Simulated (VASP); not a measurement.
# Gap, carriers and strain in KBr, part 5 of 7

Wanted: where the band edges of KBr lie, how heavy the carriers are and how strain moves the gap. The start is a computed cell from the Materials Project.

VASP 6.6.1, plane waves and PAW; the level of theory is named at each step.

So far, least gap on mesh and path (eV): step 3 (bands on a dense mesh, LDA) 3.48; step 5 (bands with spin-orbit coupling, LDA, spin-orbit coupling) 3.46; step 8 (bands on the mesh of the strain series, LDA) 3.48; step 10 (bands of the strained cell, strain hydrostatic -0.5 %, LDA) 3.53.

### Step 11. Strained cell, atoms relaxed, strain hydrostatic 0.5 %

Level of this step: LDA; plane waves and PAW (K_sv, Br) (VASP).

INCAR reads:

```
SYSTEM = KBr
PREC = Accurate
ENCUT = 400
EDIFF = 1E-06
NELM = 100
ISMEAR = 0
SIGMA = 0.02
LREAL = .FALSE.
ALGO = Normal
GGA = CA
NBANDS = 14
LORBIT = 11
LWAVE = .FALSE.
LCHARG = .FALSE.
KPAR = 4
IBRION = 2
NSW = 30
ISIF = 2
EDIFFG = -0.003
```

POSCAR reads:

```
KBr
1.0
    4.0637164950      0.0000000000      0.0000000000
    0.0000000000      4.0637164950      0.0000000000
    0.0000000000      0.0000000000      4.0637164950
K Br
1 1
Direct
    0.0000000000      0.0000000000      0.0000000000
    0.5000000000      0.5000000000      0.5000000000
```

KPOINTS reads:

```
Automatic mesh
0
Gamma
8 8 8
0 0 0
```

Potentials, in the order of the species: K_sv and Br (LDA family, release 64).

Command:

```bash
$ mpirun -np 4 vasp_std
```

The log of the run:

```text
[... set-up lines as in an earlier step ...]
 entering main loop
       N       E                     dE             d eps       ncg     rms          rms(c)
DAV:   1     0.848663775929E+02    0.84866E+02   -0.59002E+03   980   0.818E+02
DAV:   2    -0.160594946140E+01   -0.86472E+02   -0.81100E+02  1238   0.232E+02
DAV:   3    -0.671805970598E+01   -0.51121E+01   -0.50865E+01  1376   0.477E+01
DAV:   4    -0.687891412609E+01   -0.16085E+00   -0.16081E+00  1388   0.848E+00
[...]
DAV:  10    -0.666791374679E+01   -0.24969E-04   -0.95569E-05  1178   0.860E-02    0.149E-02
DAV:  11    -0.666791270778E+01    0.10390E-05   -0.31362E-06  1314   0.118E-02    0.837E-03
DAV:  12    -0.666791236028E+01    0.34749E-06   -0.22670E-06  1130   0.112E-02
   1 F= -.66679124E+01 E0= -.66679124E+01  d E =-.666791E+01
[...]
reached required accuracy - stopping structural energy minimisation
```

Wall time 5.4 s (4 MPI ranks of Intel Xeon 6975P-C (Granite Rapids), shared host); peak memory 0.57 GiB.

From OUTCAR (step 11):

```text
  Total       -1.1585033     -1.1585033     -1.1585033     -0.0000000     -0.0000000     -0.0000000
  in kB      -27.6590756    -27.6590756    -27.6590756     -0.0000000     -0.0000000     -0.0000000
  external PRESSURE =     -27.6590756 kB  Pullay stress =       0.0000000 kB

 POSITION                                       TOTAL-FORCE (eV/Angst)
 -----------------------------------------------------------------------------------
      0.00000      0.00000      0.00000         0.000000      0.000000      0.000000
      2.03186      2.03186      2.03186         0.000000      0.000000      0.000000
 -----------------------------------------------------------------------------------
    total drift:                               -0.000000      0.000000      0.000000

  FREE ENERGIE OF THE ION-ELECTRON SYSTEM (eV)
  ---------------------------------------------------
  free  energy   TOTEN  =        -6.6679123603 eV

  energy  without entropy=       -6.6679123603  energy(sigma->0) =       -6.66791236

[... 2 parts as in an earlier step ...]

[... 2 further parts left out ...]
[key lines of the parts left out:]
E-fermi :  -0.8307
```

The forces vanish from the start, and no atom moves.

### Step 12. Bands of the strained cell, strain hydrostatic 0.5 %

Edit INCAR of step 11 so:

```diff
@@ -10,3 +10,3 @@
 GGA = CA
-NBANDS = 14
+NBANDS = 20
 LORBIT = 11
@@ -15,5 +15,2 @@
 KPAR = 4
-IBRION = 2
-NSW = 30
 ISIF = 2
-EDIFFG = -0.003
```

POSCAR is that of step 11.

KPOINTS is that of step 11.

KPOINTS_OPT reads:

```
Line mode
16
Line-mode
Reciprocal
  0.00000000   0.00000000   0.00000000 GAMMA
  0.00000000   0.50000000   0.00000000 X

  0.00000000   0.50000000   0.00000000 X
  0.50000000   0.50000000   0.00000000 M

  0.50000000   0.50000000   0.00000000 M
  0.00000000   0.00000000   0.00000000 GAMMA

  0.00000000   0.00000000   0.00000000 GAMMA
  0.50000000   0.50000000   0.50000000 R

  0.50000000   0.50000000   0.50000000 R
  0.00000000   0.50000000   0.00000000 X

  0.50000000   0.50000000   0.00000000 M
  0.50000000   0.50000000   0.50000000 R
```

Command:

```bash
$ mpirun -np 4 vasp_std
```

The log of the run:

```text
[... set-up lines as in an earlier step ...]
 entering main loop
       N       E                     dE             d eps       ncg     rms          rms(c)
DAV:   1     0.865879618192E+02    0.86588E+02   -0.55844E+03  1400   0.575E+02
DAV:   2    -0.233565947746E+01   -0.88924E+02   -0.83523E+02  1732   0.182E+02
DAV:   3    -0.672480621341E+01   -0.43891E+01   -0.43621E+01  1816   0.333E+01
DAV:   4    -0.687969487410E+01   -0.15489E+00   -0.15478E+00  2056   0.571E+00
[...]
DAV:   9    -0.666789052718E+01    0.10380E-03   -0.34949E-04  1924   0.122E-01    0.682E-02
DAV:  10    -0.666791235711E+01   -0.21830E-04   -0.72505E-05  1616   0.579E-02    0.100E-02
DAV:  11    -0.666791235460E+01    0.25157E-08   -0.31865E-06  1852   0.975E-03
   1 F= -.66679124E+01 E0= -.66679124E+01  d E =-.554239E-20
 Start KPOINTS_OPT (optional k-point list driver)
k-point batch [1-35\96]
       N       E                     dE             ncg
DAV:   1    -0.282271386629E+04   -0.12908E+05     1400
DAV:   2    -0.593486354251E+04   -0.31121E+04     1768
DAV:   3    -0.609409120319E+04   -0.15923E+03     1828
DAV:   4    -0.609994958763E+04   -0.58584E+01     2032
DAV:   5    -0.609999353750E+04   -0.43950E-01     1752
DAV:   6    -0.609999454900E+04   -0.10115E-02     2036
DAV:   7    -0.609999455380E+04   -0.47953E-05     1732
DAV:   8    -0.609999455386E+04   -0.60942E-07     1224
[...]
k-point batch [71-96\96]
       N       E                     dE             ncg
DAV:   1     0.236854899742E+04   -0.14556E+05     1048
DAV:   2     0.211079166554E+03   -0.21575E+04     1396
DAV:   3     0.105789809411E+03   -0.10529E+03     1308
DAV:   4     0.102741612531E+03   -0.30482E+01     1568
DAV:   5     0.102706525705E+03   -0.35087E-01     1288
DAV:   6     0.102705978420E+03   -0.54728E-03     1536
DAV:   7     0.102705975867E+03   -0.25531E-05     1204
DAV:   8     0.102705975815E+03   -0.51601E-07      932
```

Elapsed: 16 s, on 4 MPI ranks; peak memory 0.65 GiB.

From OUTCAR (step 12):

```text
  Total       -1.1700406     -1.1700406     -1.1700406     -0.0000000      0.0000000     -0.0000000
  in kB      -27.9345257    -27.9345257    -27.9345257     -0.0000000      0.0000000     -0.0000000
  external PRESSURE =     -27.9345257 kB  Pullay stress =       0.0000000 kB

  FREE ENERGIE OF THE ION-ELECTRON SYSTEM (eV)
  ---------------------------------------------------
  free  energy   TOTEN  =        -6.6679123546 eV

  energy  without entropy=       -6.6679123546  energy(sigma->0) =       -6.66791235

[... 3 parts as in an earlier step ...]

[... 1 further part left out ...]
[key lines of the parts left out:]
E-fermi :  -0.8790
```

The electronic bands at the labelled points (eV, zero at the valence-band top; v1 is the highest filled band, c1 the lowest empty one):

```
          point     v3     v2     v1    c1    c2    c3    c4
              Γ  -0.26  -0.26  -0.26  3.44  5.60  5.60  9.48
0.53 of the way  -1.35  -0.25  -0.25  4.77  6.12  6.78  9.33
              X  -1.98  -0.24  -0.24  6.09  6.89  7.27  8.70
0.53 of the way  -1.67  -0.94  -0.11  5.74  6.34  8.07  8.39
              M  -1.39  -1.39   0.00  4.90  6.22  7.84  7.84
0.53 of the way  -1.17  -0.86  -0.20  5.25  6.31  7.18  8.62
              Γ  -0.26  -0.26  -0.26  3.44  5.60  5.60  9.48
0.47 of the way  -1.05  -0.85  -0.85  6.04  7.05  7.05  8.01
              R  -1.43  -1.43  -1.43  7.07  7.07  7.07  9.13
0.53 of the way  -1.59  -0.83  -0.73  6.29  6.85  7.21  8.18
              X  -1.98  -0.24  -0.24  6.09  6.89  7.27  8.70
      jump to M  -1.39  -1.39   0.00  4.90  6.22  7.84  7.84
0.47 of the way  -1.41  -1.41  -0.73  5.66  7.44  7.44  7.58
              R  -1.43  -1.43  -1.43  7.07  7.07  7.07  9.13
```

Of the projections kept (K, Br), the largest for each band there; the rest of the weight can lie on other orbitals:

```
point       v3       v2       v1       c1      c2       c3       c4
    Γ  Br 0.99  Br 0.99  Br 0.99  Br 0.52  K 0.85   K 0.85   K 0.94
    X  Br 0.96  Br 0.99  Br 0.99   K 0.51  K 1.00  Br 0.58  Br 1.00
    M  Br 0.96  Br 0.96  Br 1.00   K 0.81  K 0.73   K 0.88   K 0.88
    Γ  Br 0.99  Br 0.99  Br 0.99  Br 0.52  K 0.85   K 0.85   K 0.94
    R  Br 0.98  Br 0.98  Br 0.98   K 0.66  K 0.66   K 0.66   K 0.73
    X  Br 0.96  Br 0.99  Br 0.99   K 0.51  K 1.00  Br 0.58  Br 1.00
```

The electronic bands as a text plot (rows in eV, shown from -2.0 to 9.4 only):

```
    9.2 | +++++++++ +++  +  + +++   +++    +++++++++++++++   ++++
    8.7 |      +++++ +    ++++        +++++ ++   +++++++++     +
    8.2 |           ++    +++              +      ++++        +
    7.8 |          +  ++++  +           +++               ++ +
    7.3 |     +++++          +           ++++++++++++   ++  +++++
    6.8 |    + ++++                    ++   ++++++++++++++ +   ++
    6.3 |  ++++  +++++++++++++++     ++  +++      +++++++ +   +
    5.9 | +++  ++   +         ++++ ++   +                +   +
    5.4 |+    +      +    ++++   ++    +                   ++
    4.9 |    +        ++++            +                   +
    4.4 |   +                 ++     +
    4.0 |  +                    +   +
    3.5 |++                      +++
    3.0 |
    2.5 |
    2.1 |
    1.6 |
    1.1 |
    0.6 |
    0.2 |            *****
   -0.3 |************     ************                ******
   -0.8 |  *       **       *****   ******         ***      **
   -1.3 |   *        *********          ************      *******
   -1.7 |    *********                              ******
         Γ      X      M          Γ            R        X|M     R
```

On this path the gap is indirect, 3.44 eV, with the valence top at M and the conduction bottom at Γ. The least direct gap is 3.70 eV.

### Step 13. Strained cell, atoms relaxed, strain along x -0.5 %

Edit INCAR of step 12 so:

```diff
@@ -10,3 +10,3 @@
 GGA = CA
-NBANDS = 20
+NBANDS = 14
 LORBIT = 11
@@ -15,2 +15,5 @@
 KPAR = 4
+IBRION = 2
+NSW = 30
 ISIF = 2
+EDIFFG = -0.003
```

POSCAR reads:

```
KBr
1.0
    4.0232815050      0.0000000000      0.0000000000
    0.0000000000      4.0434990000      0.0000000000
    0.0000000000      0.0000000000      4.0434990000
K Br
1 1
Direct
    0.0000000000      0.0000000000      0.0000000000
    0.5000000000      0.5000000000      0.5000000000
```

KPOINTS is that of step 12.

Command:

```bash
$ mpirun -np 4 vasp_std
```

The log of the run:

```text
[... set-up lines as in an earlier step ...]
 entering main loop
       N       E                     dE             d eps       ncg     rms          rms(c)
DAV:   1     0.855412731500E+02    0.85541E+02   -0.60344E+03  2100   0.828E+02
DAV:   2    -0.182899083897E+01   -0.87370E+02   -0.81623E+02  2722   0.230E+02
DAV:   3    -0.672526476547E+01   -0.48963E+01   -0.48710E+01  2934   0.465E+01
DAV:   4    -0.689486990919E+01   -0.16961E+00   -0.16956E+00  3012   0.861E+00
[...]
DAV:  10    -0.668965558023E+01   -0.24442E-04   -0.90522E-05  2438   0.824E-02    0.150E-02
DAV:  11    -0.668965429245E+01    0.12878E-05   -0.32479E-06  2890   0.115E-02    0.786E-03
DAV:  12    -0.668965399146E+01    0.30098E-06   -0.22149E-06  2364   0.110E-02
   1 F= -.66896540E+01 E0= -.66896540E+01  d E =-.668965E+01
[...]
reached required accuracy - stopping structural energy minimisation
```

Elapsed: 10 s, on 4 MPI ranks; peak memory 0.66 GiB; 37 s of CPU time.

Parts of OUTCAR (step 13):

```text
  Total       -1.0095126     -1.0807204     -1.0807204     -0.0000000      0.0000000      0.0000000
  in kB      -24.5882267    -26.3226031    -26.3226031     -0.0000000      0.0000000      0.0000000
  external PRESSURE =     -25.7444777 kB  Pullay stress =       0.0000000 kB

 POSITION                                       TOTAL-FORCE (eV/Angst)
 -----------------------------------------------------------------------------------
      0.00000      0.00000      0.00000         0.000000      0.000000      0.000000
      2.01164      2.02175      2.02175         0.000000      0.000000      0.000000
 -----------------------------------------------------------------------------------
    total drift:                               -0.000000      0.000000      0.000000

  FREE ENERGIE OF THE ION-ELECTRON SYSTEM (eV)
  ---------------------------------------------------
  free  energy   TOTEN  =        -6.6896539915 eV

  energy  without entropy=       -6.6896539915  energy(sigma->0) =       -6.68965399

[... 1 part as in an earlier step ...]

[... 3 further parts left out ...]
[key lines of the parts left out:]
E-fermi :  -0.7689
```

The run keeps the 16 symmetry operations of its start, so it cannot find a distortion of lower symmetry.

The forces vanish from the start, and no atom moves.

### Step 14. Bands of the strained cell, strain along x -0.5 %

Edit INCAR of step 13 so:

```diff
@@ -10,3 +10,3 @@
 GGA = CA
-NBANDS = 14
+NBANDS = 20
 LORBIT = 11
@@ -15,5 +15,2 @@
 KPAR = 4
-IBRION = 2
-NSW = 30
 ISIF = 2
-EDIFFG = -0.003
```

POSCAR is that of step 13.

KPOINTS is that of step 13.

KPOINTS_OPT reads:

```
Line mode
16
Line-mode
Reciprocal
  0.00000000   0.00000000   0.00000000 GAMMA
  0.00000000   0.00000000   0.50000000 X

  0.00000000   0.00000000   0.50000000 X
  0.00000000   0.50000000   0.50000000 M

  0.00000000   0.50000000   0.50000000 M
  0.00000000   0.00000000   0.00000000 GAMMA

  0.00000000   0.00000000   0.00000000 GAMMA
  0.50000000   0.00000000   0.00000000 Z

  0.50000000   0.00000000   0.00000000 Z
  0.50000000   0.00000000   0.50000000 R

  0.50000000   0.00000000   0.50000000 R
  0.50000000   0.50000000   0.50000000 A

  0.50000000   0.50000000   0.50000000 A
  0.50000000   0.00000000   0.00000000 Z

  0.00000000   0.00000000   0.50000000 X
  0.50000000   0.00000000   0.50000000 R

  0.00000000   0.50000000   0.50000000 M
  0.50000000   0.50000000   0.50000000 A
```

Command:

```bash
$ mpirun -np 4 vasp_std
```

The log of the run:

```text
[... set-up lines as in an earlier step ...]
 entering main loop
       N       E                     dE             d eps       ncg     rms          rms(c)
DAV:   1     0.861951813704E+02    0.86195E+02   -0.57382E+03  3000   0.582E+02
DAV:   2    -0.219524705524E+01   -0.88390E+02   -0.82527E+02  3772   0.180E+02
DAV:   3    -0.673888502993E+01   -0.45436E+01   -0.45152E+01  3908   0.338E+01
DAV:   4    -0.689609516708E+01   -0.15721E+00   -0.15706E+00  4336   0.572E+00
[...]
DAV:   9    -0.668963555821E+01    0.93008E-04   -0.34364E-04  4128   0.120E-01    0.663E-02
DAV:  10    -0.668965393417E+01   -0.18376E-04   -0.70151E-05  3500   0.567E-02    0.874E-03
DAV:  11    -0.668965394356E+01   -0.93914E-08   -0.34492E-06  3888   0.949E-03
   1 F= -.66896539E+01 E0= -.66896539E+01  d E =-.355083E-51
 Start KPOINTS_OPT (optional k-point list driver)
k-point batch [1-75\144]
       N       E                     dE             ncg
DAV:   1    -0.569528504917E+04   -0.24186E+05     3000
DAV:   2    -0.125710501665E+05   -0.68758E+04     3828
DAV:   3    -0.129193419846E+05   -0.34829E+03     3932
DAV:   4    -0.129325062654E+05   -0.13164E+02     4360
DAV:   5    -0.129326126353E+05   -0.10637E+00     3740
DAV:   6    -0.129326149448E+05   -0.23096E-02     4368
DAV:   7    -0.129326149563E+05   -0.11467E-04     3676
DAV:   8    -0.129326149565E+05   -0.15480E-06     2532
k-point batch [76-144\144]
       N       E                     dE             ncg
DAV:   1    -0.361670156061E+04   -0.37600E+05     2768
DAV:   2    -0.945228378882E+04   -0.58356E+04     3604
DAV:   3    -0.973310231313E+04   -0.28082E+03     3528
DAV:   4    -0.974212843104E+04   -0.90261E+01     4088
DAV:   5    -0.974219065492E+04   -0.62224E-01     3508
DAV:   6    -0.974219172029E+04   -0.10654E-02     4076
DAV:   7    -0.974219172491E+04   -0.46195E-05     3256
DAV:   8    -0.974219172503E+04   -0.12224E-06     2372
```

Run time: 26 s. Hardware: 4 MPI ranks; peak memory 0.87 GiB; 100 s of CPU time.

Parts of OUTCAR (step 14):

```text
  Total       -1.0198551     -1.0910709     -1.0910709      0.0000000      0.0000000      0.0000000
  in kB      -24.8401341    -26.5747041    -26.5747041      0.0000000      0.0000000      0.0000000
  external PRESSURE =     -25.9965141 kB  Pullay stress =       0.0000000 kB

  FREE ENERGIE OF THE ION-ELECTRON SYSTEM (eV)
  ---------------------------------------------------
  free  energy   TOTEN  =        -6.6896539436 eV

  energy  without entropy=       -6.6896539436  energy(sigma->0) =       -6.68965394

[... 2 parts as in an earlier step ...]

[... 2 further parts left out ...]
[key lines of the parts left out:]
E-fermi :  -0.6786
```

The run ends at a pressure of -2.60 GPa.

### Step 15. Strained cell, atoms relaxed, strain along x 0.5 %

Edit INCAR of step 14 so:

```diff
@@ -10,3 +10,3 @@
 GGA = CA
-NBANDS = 20
+NBANDS = 14
 LORBIT = 11
@@ -15,2 +15,5 @@
 KPAR = 4
+IBRION = 2
+NSW = 30
 ISIF = 2
+EDIFFG = -0.003
```

Edit POSCAR of step 14 so:

```diff
@@ -2,3 +2,3 @@
 1.0
-    4.0232815050      0.0000000000      0.0000000000
+    4.0637164950      0.0000000000      0.0000000000
     0.0000000000      4.0434990000      0.0000000000
```

KPOINTS is that of step 14.

Command:

```bash
$ mpirun -np 4 vasp_std
```

The log of the run:

```text
[... set-up lines as in an earlier step ...]
 entering main loop
       N       E                     dE             d eps       ncg     rms          rms(c)
DAV:   1     0.869399449437E+02    0.86940E+02   -0.59982E+03  2100   0.828E+02
DAV:   2    -0.160395112018E+01   -0.88544E+02   -0.83098E+02  2674   0.234E+02
DAV:   3    -0.672127983904E+01   -0.51173E+01   -0.50903E+01  2944   0.475E+01
DAV:   4    -0.688770702315E+01   -0.16643E+00   -0.16636E+00  3066   0.846E+00
[...]
DAV:  10    -0.667896636162E+01   -0.23517E-04   -0.91014E-05  2468   0.844E-02    0.143E-02
DAV:  11    -0.667896534112E+01    0.10205E-05   -0.32287E-06  2874   0.117E-02    0.803E-03
DAV:  12    -0.667896502474E+01    0.31638E-06   -0.21155E-06  2298   0.110E-02
   1 F= -.66789650E+01 E0= -.66789650E+01  d E =-.667897E+01
[...]
reached required accuracy - stopping structural energy minimisation
```

Elapsed: 9.4 s, on 4 MPI ranks; peak memory 0.64 GiB.

OUTCAR, selected parts (step 15):

```text
  Total       -1.1562133     -1.0856368     -1.0856368     -0.0000000      0.0000000     -0.0000000
  in kB      -27.8811356    -26.1792416    -26.1792416     -0.0000000      0.0000000     -0.0000000
  external PRESSURE =     -26.7465396 kB  Pullay stress =       0.0000000 kB

 POSITION                                       TOTAL-FORCE (eV/Angst)
 -----------------------------------------------------------------------------------
      0.00000      0.00000      0.00000         0.000000      0.000000      0.000000
      2.03186      2.02175      2.02175         0.000000      0.000000      0.000000
 -----------------------------------------------------------------------------------
    total drift:                               -0.000000      0.000000      0.000000

  FREE ENERGIE OF THE ION-ELECTRON SYSTEM (eV)
  ---------------------------------------------------
  free  energy   TOTEN  =        -6.6789650247 eV

  energy  without entropy=       -6.6789650247  energy(sigma->0) =       -6.67896502

[... 2 parts as in an earlier step ...]

[... 2 further parts left out ...]
[key lines of the parts left out:]
E-fermi :  -0.7491
```

The forces vanish from the start, and no atom moves.

(Continued in part 6 of 7.)

[Lines on the potential files, build, host, timing and source positions are cut from VASP's logs without a mark.]

[Logs are printed without paths, hosts, clocks, repeated set-up lines and the standing remarks that a program may print on its own settings, such as how far it seeks lower states.]

[Hosts, paths, dates, database ids (printed as entryN), source tags and the programs' standing remarks are cut or masked in the printed files.]

[In band tables of VASP the shares of atoms and orbitals are scaled to a sum of 1 inside the atoms' spheres.]
